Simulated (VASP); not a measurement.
# MnAu2 (I4/mmm) in VASP: single point with BLYP+D3(BJ)

Aim: the single point of MnAu2 with BLYP+D3(BJ).

All numbers are computed with VASP 6.6.1; they aren't measurements. Logs are shortened: lines on timing, memory, paths and dates and some standing lists are left out, and cuts for length are marked.

### 1 The cell of the first run

Symmetry: I4/mmm, No. 139, tetragonal system. Conventional cell: a = 3.342 Å, b = 3.342 Å, c = 8.928 Å, α = 90.00°, β = 90.00°, γ = 90.00°. Mn (site symmetry 4/mmm) has 10 Au at 2.76 to 3.04 Å and 4 Mn at 3.34 Å within 3.6 Å. Within 3.6 Å of Au (site symmetry 4mm) lie 5 Mn at 2.76 to 3.04 Å and 9 Au at 2.84 to 3.34 Å.

### 2 Single point, BLYP+D3(BJ), collinear spin, antiferromagnetic start

INCAR

```
SYSTEM = MnAu2
PREC = Accurate
ENCUT = 520
EDIFF = 1E-6
ISMEAR = 0
SIGMA = 0.1
LREAL = .False.
LASPH = .True.
NELM = 150
ALGO = Normal
ISIF = 2
LWAVE = .False.
LCHARG = .False.
ISPIN = 2
MAGMOM = 4 -4 0 0 0 0
LORBIT = 11
LMAXMIX = 4
GGA = B5
ALDAX = 1.0
AGGAX = 1.0
AGGAC = 1.0
ALDAC = 0.0
IVDW = 12
VDW_S6 = 1.0
VDW_S8 = 2.6996
VDW_A1 = 0.4298
VDW_A2 = 4.2359
NBANDS = 48
KPAR = 4
```

KPOINTS

```
regular mesh
0
Gamma
  8 8 8
  0 0 0
```

POSCAR

```
MnAu2
1.0
    0.0000000000      3.3420761014      0.0000000000
    3.3420761014      0.0000000000      0.0000000000
    3.3420761014      3.3420761014     -8.9283064893
Mn Au
2 4
Direct
    0.0000000000      0.0000000000      0.0000000000
    0.0000000000      0.0000000000      0.5000000000
    0.6591340915      0.6591340915      0.3408659085
    0.3408659085      0.3408659085      0.6591340915
    0.6591340915      0.6591340915      0.8408659085
    0.3408659085      0.3408659085      0.1591340915
```

Potentials or basis: VASP PAW PBE potentials, release 64 (Mn_pv, Au).

Started as:

```
$ cat potpaw_PBE.64/Mn_pv/POTCAR potpaw_PBE.64/Au/POTCAR > POTCAR
$ mpirun -np 4 vasp_std > vasp.out
```

OUTCAR:

```text
SYSTEM = MnAu2
   PREC = Accurate
   ENCUT = 520
   EDIFF = 1E-6
   ISMEAR = 0
   LREAL = .False.
   LASPH = .True.
   NELM = 150
   ISIF = 2
   ISPIN = 2
   LORBIT = 11
   GGA = B5
   IVDW = 12
 IVDW          = 12

 ion  position               nearest neighbor table
   1  0.000  0.000  0.000-   5 2.76   5 2.76   5 2.76   5 2.76   6 2.76   6 2.76   6 2.76   6 2.76
                             4 3.04   3 3.04
   2  0.000  0.000  0.500-   3 2.76   3 2.76   3 2.76   3 2.76   4 2.76   4 2.76   4 2.76   4 2.76
                             6 3.04   5 3.04
   3  0.659  0.659  0.341-   2 2.76   2 2.76   2 2.76   2 2.76   4 2.84   6 2.87   6 2.87   6 2.87
                             6 2.87   1 3.04
   4  0.341  0.341  0.659-   2 2.76   2 2.76   2 2.76   2 2.76   3 2.84   5 2.87   5 2.87   5 2.87
                             5 2.87   1 3.04
   5  0.659  0.659  0.841-   1 2.76   1 2.76   1 2.76   1 2.76   6 2.84   4 2.87   4 2.87   4 2.87
                             4 2.87   2 3.04
   6  0.341  0.341  0.159-   1 2.76   1 2.76   1 2.76   1 2.76   5 2.84   3 2.87   3 2.87   3 2.87
                             3 2.87   2 3.04

  LATTYP: Found a simple tetragonal cell.
 ALAT       =     3.3420761014
 C/A-ratio  =     2.6714850944

  Lattice vectors:

 A1 = (   0.0000000000,   3.3420761014,   0.0000000000)
 A2 = (   3.3420761014,   0.0000000000,   0.0000000000)
 A3 = (   0.0000000000,   0.0000000000,  -8.9283064893)

Analysis of symmetry for initial positions (statically):
=====================================================================
 Subroutine PRICEL returns following result:

  LATTYP: Found a body centered tetragonal cell.
 ALAT       =     3.3420761014
 C/A-ratio  =     2.6714850944
[... 12 lines left out ...]
 Subroutine GETGRP returns: Found 16 space group operations
 (whereof 16 operations were pure point group operations)
 out of a pool of 16 trial point group operations.

The static configuration has the point symmetry D_4h.

Analysis of symmetry for dynamics (positions and initial velocities):
=====================================================================
 Subroutine PRICEL returns following result:

  LATTYP: Found a body centered tetragonal cell.
 ALAT       =     3.3420761014
 C/A-ratio  =     2.6714850944
[... 12 lines left out ...]
 Subroutine GETGRP returns: Found 16 space group operations
 (whereof 16 operations were pure point group operations)
 out of a pool of 16 trial point group operations.

The dynamic configuration has the point symmetry D_4h.

Analysis of structural, dynamic, and magnetic symmetry:
=====================================================================
 Subroutine PRICEL returns following result:

  LATTYP: Found a body centered tetragonal cell.
 ALAT       =     3.3420761014
 C/A-ratio  =     2.6714850944
[... 12 lines left out ...]
 Subroutine GETGRP returns: Found 16 space group operations
[... 150 lines left out ...]
  ext. energy  EPLUGINS =         0.00000000
  ---------------------------------------------------
  free energy    TOTEN  =       -25.78695276 eV

  energy without entropy =      -25.77137345  energy(sigma->0) =      -25.77916310

 E-fermi :   9.4546     XC(G=0): -11.7795

 val. band max:        9.4508766110   @ k =  -0.3750   0.2500   0.1250
 cond. band min:       9.4659392910   @ k =   0.5000   0.3750  -0.0000
 fundamental gap:      0.0150626800
 Fermi energy:         9.4545661119

 spin component 1

 k-point     1 :       0.0000    0.0000    0.0000
  band No.  band energies     occupation
      1     -40.5125      1.00000
      2     -40.5125      1.00000
      3     -40.4946      1.00000
      4     -36.5329      1.00000
      5     -36.5329      1.00000
      6     -36.5155      1.00000
[... 1189 lines left out ...]
     46      19.2813      0.00000
     47      19.2863      0.00000

 [... further k-points ...]

 spin component 2

 k-point     1 :       0.0000    0.0000    0.0000
  band No.  band energies     occupation
      1     -40.5125      1.00000
      2     -40.5125      1.00000
      3     -40.4946      1.00000
      4     -36.5329      1.00000
      5     -36.5329      1.00000
      6     -36.5155      1.00000
[... 1189 lines left out ...]
     46      19.2813      0.00000
     47      19.2863      0.00000

 [... further k-points ...]

 [bands above 47 left out]

------------------------ aborting loop because EDIFF is reached ----------------------------------------

 Edisp (eV)   -7.07007

 E8    (eV) :    -5.2740

  FORCE on cell =-STRESS in cart. coord.  units (eV):
  Direction    XX          YY          ZZ          XY          YZ          ZX
  --------------------------------------------------------------------------------------
  -------------------------------------------------------------------------------------
  Total       0.29475     0.29475     0.37671     0.00000    -0.00000     0.00000
  in kB       4.73539     4.73539     6.05224     0.00000    -0.00000     0.00000
  external pressure =        5.17 kB  Pullay stress =        0.00 kB

 VOLUME and BASIS-vectors are now :
 -----------------------------------------------------------------------------
  energy-cutoff  :      520.00
  volume of cell :       99.72
      direct lattice vectors                 reciprocal lattice vectors
     0.000000000  3.342076101  0.000000000     0.000000000  0.299215209  0.112003323
     3.342076101  0.000000000  0.000000000     0.299215209  0.000000000  0.112003323
     3.342076101  3.342076101 -8.928306489     0.000000000  0.000000000 -0.112003323

 POSITION                                       TOTAL-FORCE (eV/Angst)
 -----------------------------------------------------------------------------------
      0.00000      0.00000      0.00000         0.000000      0.000000      0.000000
      1.67104      1.67104     -4.46415        -0.000000      0.000000      0.000000
      3.34208      3.34208     -3.04336         0.000000      0.000000     -0.000327
      3.34208      3.34208     -5.88495        -0.000000     -0.000000      0.000327
      5.01311      5.01311     -7.50751         0.000000      0.000000     -0.000327
      1.67104      1.67104     -1.42080        -0.000000     -0.000000      0.000327
 -----------------------------------------------------------------------------------
    total drift:                               -0.000000     -0.000000      0.000000

  FREE ENERGIE OF THE ION-ELECTRON SYSTEM (eV)
  ---------------------------------------------------
  free  energy   TOTEN  =       -32.8570245149 eV

  energy  without entropy=      -32.8414452045  energy(sigma->0) =      -32.84923486

 total charge

# of ion       s       p       d       tot
------------------------------------------
    1        0.267   6.206   5.005  11.477
    2        0.267   6.206   5.005  11.477
    3        0.646   0.373   8.726   9.746
    4        0.646   0.373   8.726   9.746
    5        0.646   0.373   8.726   9.746
    6        0.646   0.373   8.726   9.746
--------------------------------------------------
tot          3.118  13.905  44.914  61.936

 magnetization (x)

# of ion       s       p       d       tot
------------------------------------------
    1        0.024   0.017   3.801   3.842
    2       -0.024  -0.017  -3.801  -3.842
    3        0.024   0.007  -0.080  -0.048
    4        0.024   0.007  -0.080  -0.048
    5       -0.024  -0.007   0.080   0.048
    6       -0.024  -0.007   0.080   0.048
--------------------------------------------------
tot          0.000   0.000   0.000   0.000
```

OSZICAR:

```text
N       E                     dE             d eps       ncg     rms          rms(c)
DAV:   1     0.697604463486E+03    0.69760E+03   -0.36795E+04 15016   0.161E+03
DAV:   2     0.981445488111E+01   -0.68779E+03   -0.64951E+03 14608   0.432E+02
DAV:   3    -0.275885317479E+02   -0.37403E+02   -0.36066E+02 16320   0.109E+02
DAV:   4    -0.282014035033E+02   -0.61287E+00   -0.61191E+00 15640   0.141E+01
DAV:   5    -0.282107133251E+02   -0.93098E-02   -0.93095E-02 16128   0.178E+00    0.196E+01
DAV:   6    -0.260831579650E+02    0.21276E+01   -0.10179E+01 14976   0.254E+01    0.124E+01
DAV:   7    -0.261288537877E+02   -0.45696E-01   -0.48144E+00 16176   0.261E+01    0.109E+01
DAV:   8    -0.257907452469E+02    0.33811E+00   -0.60863E-01 15776   0.852E+00    0.438E+00
DAV:   9    -0.257899636804E+02    0.78157E-03   -0.18786E-01 16976   0.415E+00    0.153E+00
DAV:  10    -0.257864518213E+02    0.35119E-02   -0.70672E-02 15696   0.304E+00    0.268E-01
DAV:  11    -0.257869149437E+02   -0.46312E-03   -0.25123E-03 16080   0.304E-01    0.899E-02
DAV:  12    -0.257869405479E+02   -0.25604E-04   -0.23513E-04 15768   0.114E-01    0.530E-02
DAV:  13    -0.257869505610E+02   -0.10013E-04   -0.20422E-05 15920   0.265E-02    0.124E-02
DAV:  14    -0.257869525837E+02   -0.20228E-05   -0.34505E-06 13632   0.149E-02    0.618E-03
DAV:  15    -0.257869527582E+02   -0.17448E-06   -0.77718E-07  9328   0.792E-03
   1 F= -.32857025E+02 E0= -.32849235E+02  d E =-.155793E-01  mag=    -0.0000
```

It took 3.4 min on 4 MPI ranks of Intel Xeon Platinum 8488C (Sapphire Rapids), shared host; peak memory 0.64 GiB.

What came out:

```
Free energy                                           : -32.8570 eV
Pressure                                              : 0.5 GPa
Band gap on the k mesh                                : zero (filled and empty bands overlap)
Net moment                                            : 0.00 μB per cell
Site moments                                          : Mn +3.84, -3.84; Au -0.05, +0.05 (each value once) μB
Valence electrons inside the program's atomic spheres : Mn 11.48; Au 9.75
Dispersion energy per atom                            : -1.178 eV
```

Caveat: the dispersion term is far too large for a dense solid, which distorts pressure and volume; the antiferromagnetic order is the one typed at the start, and another may lie lower; the PAW data sets were made with another functional, which shifts forces and pressure a little; spin-orbit coupling is left out, which moves the levels of the heavy elements.
